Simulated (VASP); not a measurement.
# BaFeO3 (Pm-3m) in VASP: further runs

The runs below take BaFeO3 through single point, with PBEsol+U.

Everything below comes from runs of VASP 6.6.1. Logs are shortened: lines on timing, memory, paths and dates and some standing lists are left out, and cuts for length are marked.

### Step 1. The cell of the first run

It takes space group Pm-3m (No. 221, cubic). The conventional cell has a = 3.859 Å, b = 3.859 Å, c = 3.859 Å, α = 90.00°, β = 90.00°, γ = 90.00°. Within 3.6 Å of Ba (site symmetry m-3m) lie 12 O at 2.73 Å and 8 Fe at 3.34 Å. Within 2.6 Å of Fe (site symmetry m-3m) lie 6 O at 1.93 Å. Within 2.6 Å of O (site symmetry 4/mmm) lie 2 Fe at 1.93 Å.

### Step 2. Single point, PBEsol+U, collinear spin, ferromagnetic start

File INCAR:

```
SYSTEM = BaFeO3
PREC = Accurate ; ENCUT = 520
EDIFF = 1E-7 ; ISMEAR = -1
SIGMA = 0.05 ; LREAL = .False.
LASPH = .True. ; NELM = 150
ALGO = Normal ; ISIF = 2
LWAVE = .False. ; LCHARG = .True.
ISPIN = 2 ; MAGMOM = 0.01 3.75 0.07 0.07 0.07
LORBIT = 11 ; LMAXMIX = 4
LDAU = .True. ; LDAUTYPE = 2
LDAUL = -1 2 -1 ; LDAUU = 0 4.5 0
LDAUJ = 0 0 0 ; LDAUPRINT = 1
GGA = PS ; LELF = .True.
LVHAR = .True. ; NBANDS = 30
```

File KPOINTS:

```
Automatic mesh
0
Gamma
  8 8 8
  0 0 0
```

File POSCAR:

```
BaFeO3
1.0
    3.8592000000      0.0000000000      0.0000000000
    0.0000000000      3.8592000000      0.0000000000
    0.0000000000      0.0000000000      3.8592000000
Ba Fe O
1 1 3
Direct
    0.0000000000      0.0000000000      0.0000000000
    0.5000000000      0.5000000000      0.5000000000
    0.5000000000      0.5000000000      0.0000000000
    0.0000000000      0.5000000000      0.5000000000
    0.5000000000      0.0000000000      0.5000000000
```

Potentials or basis: VASP PAW PBE potentials, release 64 (Ba_sv, Fe, O).

Launch:

```sh
> cat potpaw_PBE.64/Ba_sv/POTCAR potpaw_PBE.64/Fe/POTCAR potpaw_PBE.64/O/POTCAR > POTCAR
> mpirun -np 1 vasp_std > vasp.out
```

OUTCAR:

```text
SYSTEM = BaFeO3
   PREC = Accurate
   ENCUT = 520
   EDIFF = 1E-7
   ISMEAR = -1
   LREAL = .False.
   LASPH = .True.
   NELM = 150
   ISIF = 2
   ISPIN = 2
   LORBIT = 11
   GGA = PS

 ion  position               nearest neighbor table
   1  0.000  0.000  0.000-   3 2.73   4 2.73   5 2.73   4 2.73   5 2.73   3 2.73   4 2.73   4 2.73
                             3 2.73   5 2.73   5 2.73   3 2.73   2 3.34   2 3.34   2 3.34   2 3.34
   2  0.500  0.500  0.500-   3 1.93   4 1.93   5 1.93   3 1.93   5 1.93   4 1.93   1 3.34   1 3.34
                             1 3.34   1 3.34   1 3.34   1 3.34   1 3.34   1 3.34
   3  0.500  0.500  0.000-   2 1.93   2 1.93   1 2.73   1 2.73   1 2.73   1 2.73
   4  0.000  0.500  0.500-   2 1.93   2 1.93   1 2.73   1 2.73   1 2.73   1 2.73
   5  0.500  0.000  0.500-   2 1.93   2 1.93   1 2.73   1 2.73   1 2.73   1 2.73

  LATTYP: Found a simple cubic cell.
 ALAT       =     3.8592000000

  Lattice vectors:

 A1 = (   3.8592000000,   0.0000000000,   0.0000000000)
 A2 = (   0.0000000000,   3.8592000000,   0.0000000000)
 A3 = (   0.0000000000,   0.0000000000,   3.8592000000)

Analysis of symmetry for initial positions (statically):
=====================================================================
 Subroutine PRICEL returns:
 Original cell was already a primitive cell.

 Routine SETGRP: Setting up the symmetry group for a
 simple cubic supercell.

 Subroutine GETGRP returns: Found 48 space group operations
 (whereof 48 operations were pure point group operations)
 out of a pool of 48 trial point group operations.

The static configuration has the point symmetry O_h .

Analysis of symmetry for dynamics (positions and initial velocities):
=====================================================================
 Subroutine PRICEL returns:
 Original cell was already a primitive cell.

 Routine SETGRP: Setting up the symmetry group for a
 simple cubic supercell.

 Subroutine GETGRP returns: Found 48 space group operations
 (whereof 48 operations were pure point group operations)
 out of a pool of 48 trial point group operations.

The dynamic configuration has the point symmetry O_h .

Analysis of structural, dynamic, and magnetic symmetry:
=====================================================================
 Subroutine PRICEL returns:
 Original cell was already a primitive cell.

 Routine SETGRP: Setting up the symmetry group for a
 simple cubic supercell.

 Subroutine GETGRP returns: Found 48 space group operations
 (whereof 48 operations were pure point group operations)
 out of a pool of 48 trial point group operations.

The overall configuration has the point symmetry O_h .

 Subroutine INISYM returns: Found 48 space group operations
 (whereof 48 operations are pure point group operations),
 and found     1 'primitive' translations

----------------------------------------------------------------------------------------

                                     Primitive cell

  volume of cell :      57.4767

  direct lattice vectors                    reciprocal lattice vectors
     3.859200000  0.000000000  0.000000000     0.259121061  0.000000000  0.000000000
     0.000000000  3.859200000  0.000000000     0.000000000  0.259121061  0.000000000
     0.000000000  0.000000000  3.859200000     0.000000000  0.000000000  0.259121061

  length of vectors
     3.859200000  3.859200000  3.859200000     0.259121061  0.259121061  0.259121061

  position of ions in fractional coordinates (direct lattice)
     0.000000000  0.000000000  0.000000000
     0.500000000  0.500000000  0.500000000
     0.500000000  0.500000000  0.000000000
     0.000000000  0.500000000  0.500000000
     0.500000000  0.000000000  0.500000000

  ion indices of the primitive-cell ions
   primitive index   ion index
                 1           1
                 2           2
                 3           3
                 4           4
                 5           5

----------------------------------------------------------------------------------------

 KPOINTS: Automatic mesh

Automatic generation of k-mesh.
 Grid dimensions read from file:
 generate k-points for:    8    8    8

 Generating k-lattice:

  Cartesian coordinates                     Fractional coordinates (reciprocal lattice)
     0.032390133  0.000000000  0.000000000     0.125000000  0.000000000  0.000000000
     0.000000000  0.032390133  0.000000000     0.000000000  0.125000000  0.000000000
     0.000000000  0.000000000  0.032390133     0.000000000  0.000000000  0.125000000

  Length of vectors
     0.032390133  0.032390133  0.032390133
[... 43 lines left out ...]
   NGXF,Y,Z  is equivalent  to a cutoff of  25.85, 25.85, 25.85 a.u.
 SYSTEM =  BaFeO3
   PREC   = accura    normal or accurate (medium, high low for compatibility)
   ISTART =      0    job   : 0-new  1-cont  2-samecut
   ICHARG =      2    charge: 1-file 2-atom 10-const
   ISPIN  =      2    spin polarized calculation?
   LNONCOLLINEAR =      F non collinear calculations
   LSORBIT =      F    spin-orbit coupling
   LASPH  =      T    aspherical Exc in radial PAW
   ENCUT  =  520.0 eV  38.22 Ry    6.18 a.u.   7.18  7.18  7.18*2*pi/ulx,y,z
   NELM   =    150;   NELMIN=  2; NELMDL= -5     # of ELM steps
   EDIFF  = 0.1E-06   stopping-criterion for ELM
   LREAL  =      F    real-space projection
   EDIFFG = 0.1E-05   stopping-criterion for IOM
   NSW    =      0    number of steps for IOM
   IBRION =     -1    ionic relax: 0-MD 1-quasi-New 2-CG
   NFREE  =      0    steps in history (QN), initial steepest desc. (CG)
   ISIF   =      2    stress and relaxation
   ISYM   =      2    0-nonsym 1-usesym 2-fastsym
   POTIM  = 0.5000    time-step for ionic-motion
   TEBEG  =    0.0;   TEEND  =   0.0 temperature during run
   PSTRESS=    0.0 pullay stress
   NELECT =      36.0000    total number of electrons
   NUPDOWN=      -1.0000    fix difference up-down
   EMIN   =  10.00;   EMAX   =-10.00  energy-range for DOS
   EFERMI =   0.00;   METHOD = LEGACY
   ISMEAR =    -1;   SIGMA  =   0.05  broadening in eV -4-tet -1-fermi 0-gaus
   EFERMI_NEDOS =   21; number of points for ismear=-14 and -15
   IALGO  =     38    algorithm
   IMIX   =      4    mixing-type and parameters
     AMIX     =   0.40;   BMIX     =  1.00
     AMIX_MAG =   1.60;   BMIX_MAG =  1.00
  volume/ion in A,a.u.               =      11.50        77.57
  Fermi-wavevector in a.u.,A,eV,Ry     =   1.400700  2.646939 26.694083  1.961960
  Thomas-Fermi vector in A             =   2.523634
   LORBIT       =     11    0 simple, 1 ext, 2 COOP (PROOUT), +10 PAW based schemes
 LDA+U is selected, type is set to LDAUTYPE =  2
   angular momentum for each species LDAUL =    -1    2   -1
   U (eV)           for each species LDAUU =   0.0  4.5  0.0
   J (eV)           for each species LDAUJ =   0.0  0.0  0.0
   GGA     = PS    functional components
   LHFCALC =     F    Hartree Fock is set to
   AEXX    =    0.0000 exact exchange contribution
   IVDW    =     0    specifies the selected vdW correction
   LEPSILON=     F    determine dielectric tensor
   LRPA    =     F    only Hartree local field effects (RPA)
 spin polarized calculation
  energy-cutoff  :      520.00
  volume of cell :       57.48
 maximum number of plane-waves:      1568
 NGX is ok and might be reduce to    30
   NGX = 15   NGY = 15   NGZ = 15

atom =   2  type =  2  l = 2

 onsite density matrix

spin component  1

  0.9925  0.0000  0.0000 -0.0000  0.0000
  0.0000  0.9925  0.0000  0.0000  0.0000
  0.0000  0.0000  0.9299  0.0000 -0.0000
 -0.0000  0.0000  0.0000  0.9925 -0.0000
  0.0000  0.0000 -0.0000 -0.0000  0.9299

spin component  2

  0.1578 -0.0000 -0.0000  0.0000  0.0000
 -0.0000  0.1578 -0.0000 -0.0000 -0.0000
 -0.0000 -0.0000  0.3228 -0.0000 -0.0000
  0.0000 -0.0000 -0.0000  0.1578  0.0000
  0.0000 -0.0000 -0.0000  0.0000  0.3228

 occupancies and eigenvectors

  o =  0.1578  v =  0.0000  0.0000  0.0000  0.0000  0.0000  0.0000 -0.0052 -0.0000 -1.0000  0.0000      0.0000  0.0000  0.0000  0.0000  0.0000  0.0000  0.0000  0.0000  0.0000  0.0000
  o =  0.1578  v =  0.0000  0.0000  0.0000  0.0000  0.0000  0.0000 -1.0000 -0.0000  0.0052 -0.0000      0.0000  0.0000  0.0000  0.0000  0.0000  0.0000  0.0000  0.0000  0.0000  0.0000
  o =  0.1578  v =  0.0000  0.0000  0.0000  0.0000  0.0000  1.0000  0.0000  0.0000  0.0000  0.0000      0.0000  0.0000  0.0000  0.0000  0.0000  0.0000  0.0000  0.0000  0.0000  0.0000
  o =  0.3228  v =  0.0000  0.0000  0.0000  0.0000  0.0000  0.0000 -0.0000  0.0110  0.0000  0.9999      0.0000  0.0000  0.0000  0.0000  0.0000  0.0000  0.0000  0.0000  0.0000  0.0000
  o =  0.3228  v =  0.0000  0.0000  0.0000  0.0000  0.0000  0.0000 -0.0000  0.9999 -0.0000 -0.0110      0.0000  0.0000  0.0000  0.0000  0.0000  0.0000  0.0000  0.0000  0.0000  0.0000
  o =  0.9299  v =  0.0000 -0.0000 -0.0653 -0.0000 -0.9979  0.0000  0.0000  0.0000  0.0000  0.0000      0.0000  0.0000  0.0000  0.0000  0.0000  0.0000  0.0000  0.0000  0.0000  0.0000
  o =  0.9299  v =  0.0000 -0.0000 -0.9979  0.0000  0.0653  0.0000  0.0000  0.0000  0.0000  0.0000      0.0000  0.0000  0.0000  0.0000  0.0000  0.0000  0.0000  0.0000  0.0000  0.0000
  o =  0.9925  v =  1.0000  0.0000  0.0000  0.0000  0.0000  0.0000  0.0000  0.0000  0.0000  0.0000      0.0000  0.0000  0.0000  0.0000  0.0000  0.0000  0.0000  0.0000  0.0000  0.0000
  o =  0.9925  v =  0.0000  0.6848 -0.0000  0.7287 -0.0000  0.0000  0.0000  0.0000  0.0000  0.0000      0.0000  0.0000  0.0000  0.0000  0.0000  0.0000  0.0000  0.0000  0.0000  0.0000
  o =  0.9925  v =  0.0000  0.7287 -0.0000 -0.6848  0.0000  0.0000  0.0000  0.0000  0.0000  0.0000      0.0000  0.0000  0.0000  0.0000  0.0000  0.0000  0.0000  0.0000  0.0000  0.0000

 number of electron      36.0000017 magnetization       4.0189183

 Free energy of the ion-electron system (eV)
  ---------------------------------------------------
  ext. energy  EPLUGINS =         0.00000000
  ---------------------------------------------------
  free energy    TOTEN  =       -33.58411749 eV

  energy without entropy =      -33.57470540  energy(sigma->0) =      -33.57941145

 E-fermi :   3.4421     XC(G=0): -11.9846

 val. band max:        3.4080834310   @ k =   0.2500   0.1250   0.1250
 cond. band min:       3.4723714752   @ k =   0.3750   0.1250   0.1250
 fundamental gap:      0.0642880442
 Fermi energy:         3.4421329543

 spin component 1

 k-point     1 :       0.0000    0.0000    0.0000
  band No.  band energies     occupation
      1     -21.1139      1.00000
      2     -14.2992      1.00000
      3     -13.4399      1.00000
      4     -13.4399      1.00000
      5      -6.3708      1.00000
      6      -6.3708      1.00000
[... 1577 lines left out ...]
     29      17.9077      0.00000
     30      18.0241      0.00000

 [... further k-points ...]

------------------------ aborting loop because EDIFF is reached ----------------------------------------

  FORCE on cell =-STRESS in cart. coord.  units (eV):
  Direction    XX          YY          ZZ          XY          YZ          ZX
  --------------------------------------------------------------------------------------
  -------------------------------------------------------------------------------------
  Total        4.1978762      4.1978762      4.1978762      0.0000000      0.0000000     -0.0000000
  in kB      117.0168355    117.0168355    117.0168355      0.0000000      0.0000000     -0.0000000
  external PRESSURE =     117.0168355 kB  Pullay stress =       0.0000000 kB

 VOLUME and BASIS-vectors are now :
 -----------------------------------------------------------------------------
  energy-cutoff  :      520.00
  volume of cell :       57.48
      direct lattice vectors                 reciprocal lattice vectors
     3.859200000  0.000000000  0.000000000     0.259121061  0.000000000  0.000000000
     0.000000000  3.859200000  0.000000000     0.000000000  0.259121061  0.000000000
     0.000000000  0.000000000  3.859200000     0.000000000  0.000000000  0.259121061

 POSITION                                       TOTAL-FORCE (eV/Angst)
 -----------------------------------------------------------------------------------
      0.00000      0.00000      0.00000         0.000000      0.000000      0.000000
      1.92960      1.92960      1.92960         0.000000      0.000000      0.000000
      1.92960      1.92960      0.00000         0.000000      0.000000      0.000000
      0.00000      1.92960      1.92960         0.000000      0.000000      0.000000
      1.92960      0.00000      1.92960         0.000000      0.000000      0.000000
 -----------------------------------------------------------------------------------
    total drift:                                0.000000      0.000000     -0.000000

  FREE ENERGIE OF THE ION-ELECTRON SYSTEM (eV)
  ---------------------------------------------------
  free  energy   TOTEN  =       -33.5841174889 eV

  energy  without entropy=      -33.5747054023  energy(sigma->0) =      -33.57941145

 total charge

# of ion       s       p       d       tot
------------------------------------------
    1        2.012   5.652   0.411   8.075
    2        0.441   0.703   5.924   7.069
    3        1.565   3.429   0.000   4.994
    4        1.565   3.429   0.000   4.994
    5        1.565   3.429   0.000   4.994
--------------------------------------------------
tot          7.149  16.642   6.335  30.127

 magnetization (x)

# of ion       s       p       d       tot
------------------------------------------
    1        0.002   0.005   0.009   0.015
    2        0.029   0.028   3.715   3.771
    3        0.010   0.046   0.000   0.056
    4        0.010   0.046   0.000   0.056
    5        0.010   0.046   0.000   0.056
--------------------------------------------------
tot          0.060   0.170   3.723   3.952
```

Run time: 85 s. Hardware: 1 thread of Intel Xeon Platinum 8559C (Emerald Rapids), shared host; peak memory 0.25 GiB.

What came out:

```
Free energy                                           : -33.5841 eV
Pressure                                              : 11.7 GPa
Band gap on the k mesh                                : zero (filled and empty bands overlap)
Net moment                                            : 4.02 μB per cell
Site moments                                          : Ba +0.01; Fe +3.77; O +0.06 μB
Valence electrons inside the program's atomic spheres : Ba 8.07; Fe 7.07; O 4.99
```

Eigenvalues of the final occupation matrices:
```tsv
site	spin	trace	eigenvalues
site 2 d	1	4.84	0.93 0.93 0.99 0.99 0.99
site 2 d	2	1.12	0.16 0.16 0.16 0.32 0.32
```

Caveat: the PAW data sets were made with another functional, which shifts forces and pressure a little; spin-orbit coupling is left out, which moves the levels of the heavy elements; a cell with one magnetic atom can't hold antiferromagnetic order, which such compounds often take.

### Step 3. Single point, PBEsol+U, collinear spin, ferromagnetic start

This run uses another cell than the first one, of 13.39 Å³/atom, 1.165 times its volume.

File INCAR:

```
  PREC = Accurate
  ENCUT = 520
  EDIFF = 1E-6
  ISMEAR = -1
  SIGMA = 0.05
  LREAL = False
  LASPH = True
  NELM = 150
  ALGO = Normal
  ISIF = 2
  LWAVE = False
  LCHARG = False
  ISPIN = 2
  MAGMOM = 0.01 4.04 0.09 0.09 0.09
  LORBIT = 11
  LMAXMIX = 4
  LDAU = True
  LDAUTYPE = 2
  LDAUL = -1 2 -1
  LDAUU = 0 4.5 0
  LDAUJ = 0 0 0
  LDAUPRINT = 1
  GGA = PS
  NBANDS = 30
```

File KPOINTS:

```
Automatic mesh
0
Gamma
  8 8 8
```

POSCAR, as its differences from that of step 2:

```diff
@@ -2,5 +2,5 @@
 1.0
-    3.8592000000      0.0000000000      0.0000000000
-    0.0000000000      3.8592000000      0.0000000000
-    0.0000000000      0.0000000000      3.8592000000
+    4.0602000000      0.0000000000      0.0000000000
+    0.0000000000      4.0602000000      0.0000000000
+    0.0000000000      0.0000000000      4.0602000000
 Ba Fe O
```

Potentials or basis: VASP PAW PBE potentials, release 64 (Ba_sv, Fe, O).

Launch:

```sh
> cat potpaw_PBE.64/Ba_sv/POTCAR potpaw_PBE.64/Fe/POTCAR potpaw_PBE.64/O/POTCAR > POTCAR
> mpirun -np 1 vasp_std > vasp.out
```

Wall time 92 s (1 thread of Intel Xeon Platinum 8559C (Emerald Rapids), shared host); peak memory 0.26 GiB.

The run converged. Its results:

```yaml
Free_energy: -33.5814 eV
Pressure: -9.1 GPa
Net_moment: 4.50 μB per cell
Site_moments: Ba +0.00; Fe +4.00; O +0.13 μB
Valence_electrons_inside_the_program's_atomic_spheres: Ba 7.92; Fe 6.68; O 4.92
```

Levels at points of the mesh, in eV from the Fermi level:
Spin up:
```tsv
k point	band 16	band 17	band 18	band 19	band 20	band 21	band 22	band 23	band 24	band 25
(0.00, 0.00, 0.00)	-1.12	-1.12	-1.12	-0.32	-0.32	-0.32	5.10	5.10	5.88	7.86
(0.50, 0.00, 0.00)	-1.85	-1.21	-0.97	-0.97	-0.81	-0.81	6.95	7.43	8.26	9.21
(0.50, 0.50, 0.00)	-1.46	-1.46	-1.02	-1.02	-0.22	1.03	7.63	8.01	9.46	9.46
(0.50, 0.50, 0.50)	-1.07	-0.14	-0.14	-0.14	1.04	1.04	6.45	6.45	6.45	10.21
```
Spin down:
| k point | band 14 | band 15 | band 16 | band 17 | band 18 | band 19 |
| --- | --- | --- | --- | --- | --- | --- |
| (0.00, 0.00, 0.00) | -0.06 | -0.06 | -0.06 | 1.25 | 1.25 | 1.25 |
| (0.50, 0.00, 0.00) | -1.42 | -0.73 | -0.73 | 1.32 | 1.52 | 2.37 |
| (0.50, 0.50, 0.00) | -0.69 | -0.69 | 0.14 | 2.05 | 2.34 | 2.34 |
| (0.50, 0.50, 0.50) | 0.23 | 0.23 | 0.23 | 2.73 | 2.73 | 2.73 |

Eigenvalues of the final occupation matrices:
```tsv
site	spin	trace	eigenvalues
site 2 d	1	4.86	0.96 0.96 0.98 0.98 0.98
site 2 d	2	0.92	0.13 0.13 0.13 0.27 0.27
```

Caveat: the PAW data sets were made with another functional, which shifts forces and pressure a little; spin-orbit coupling is left out, which moves the levels of the heavy elements; a cell with one magnetic atom can't hold antiferromagnetic order, which such compounds often take. The state reached can hang on the start; a lower one may exist.
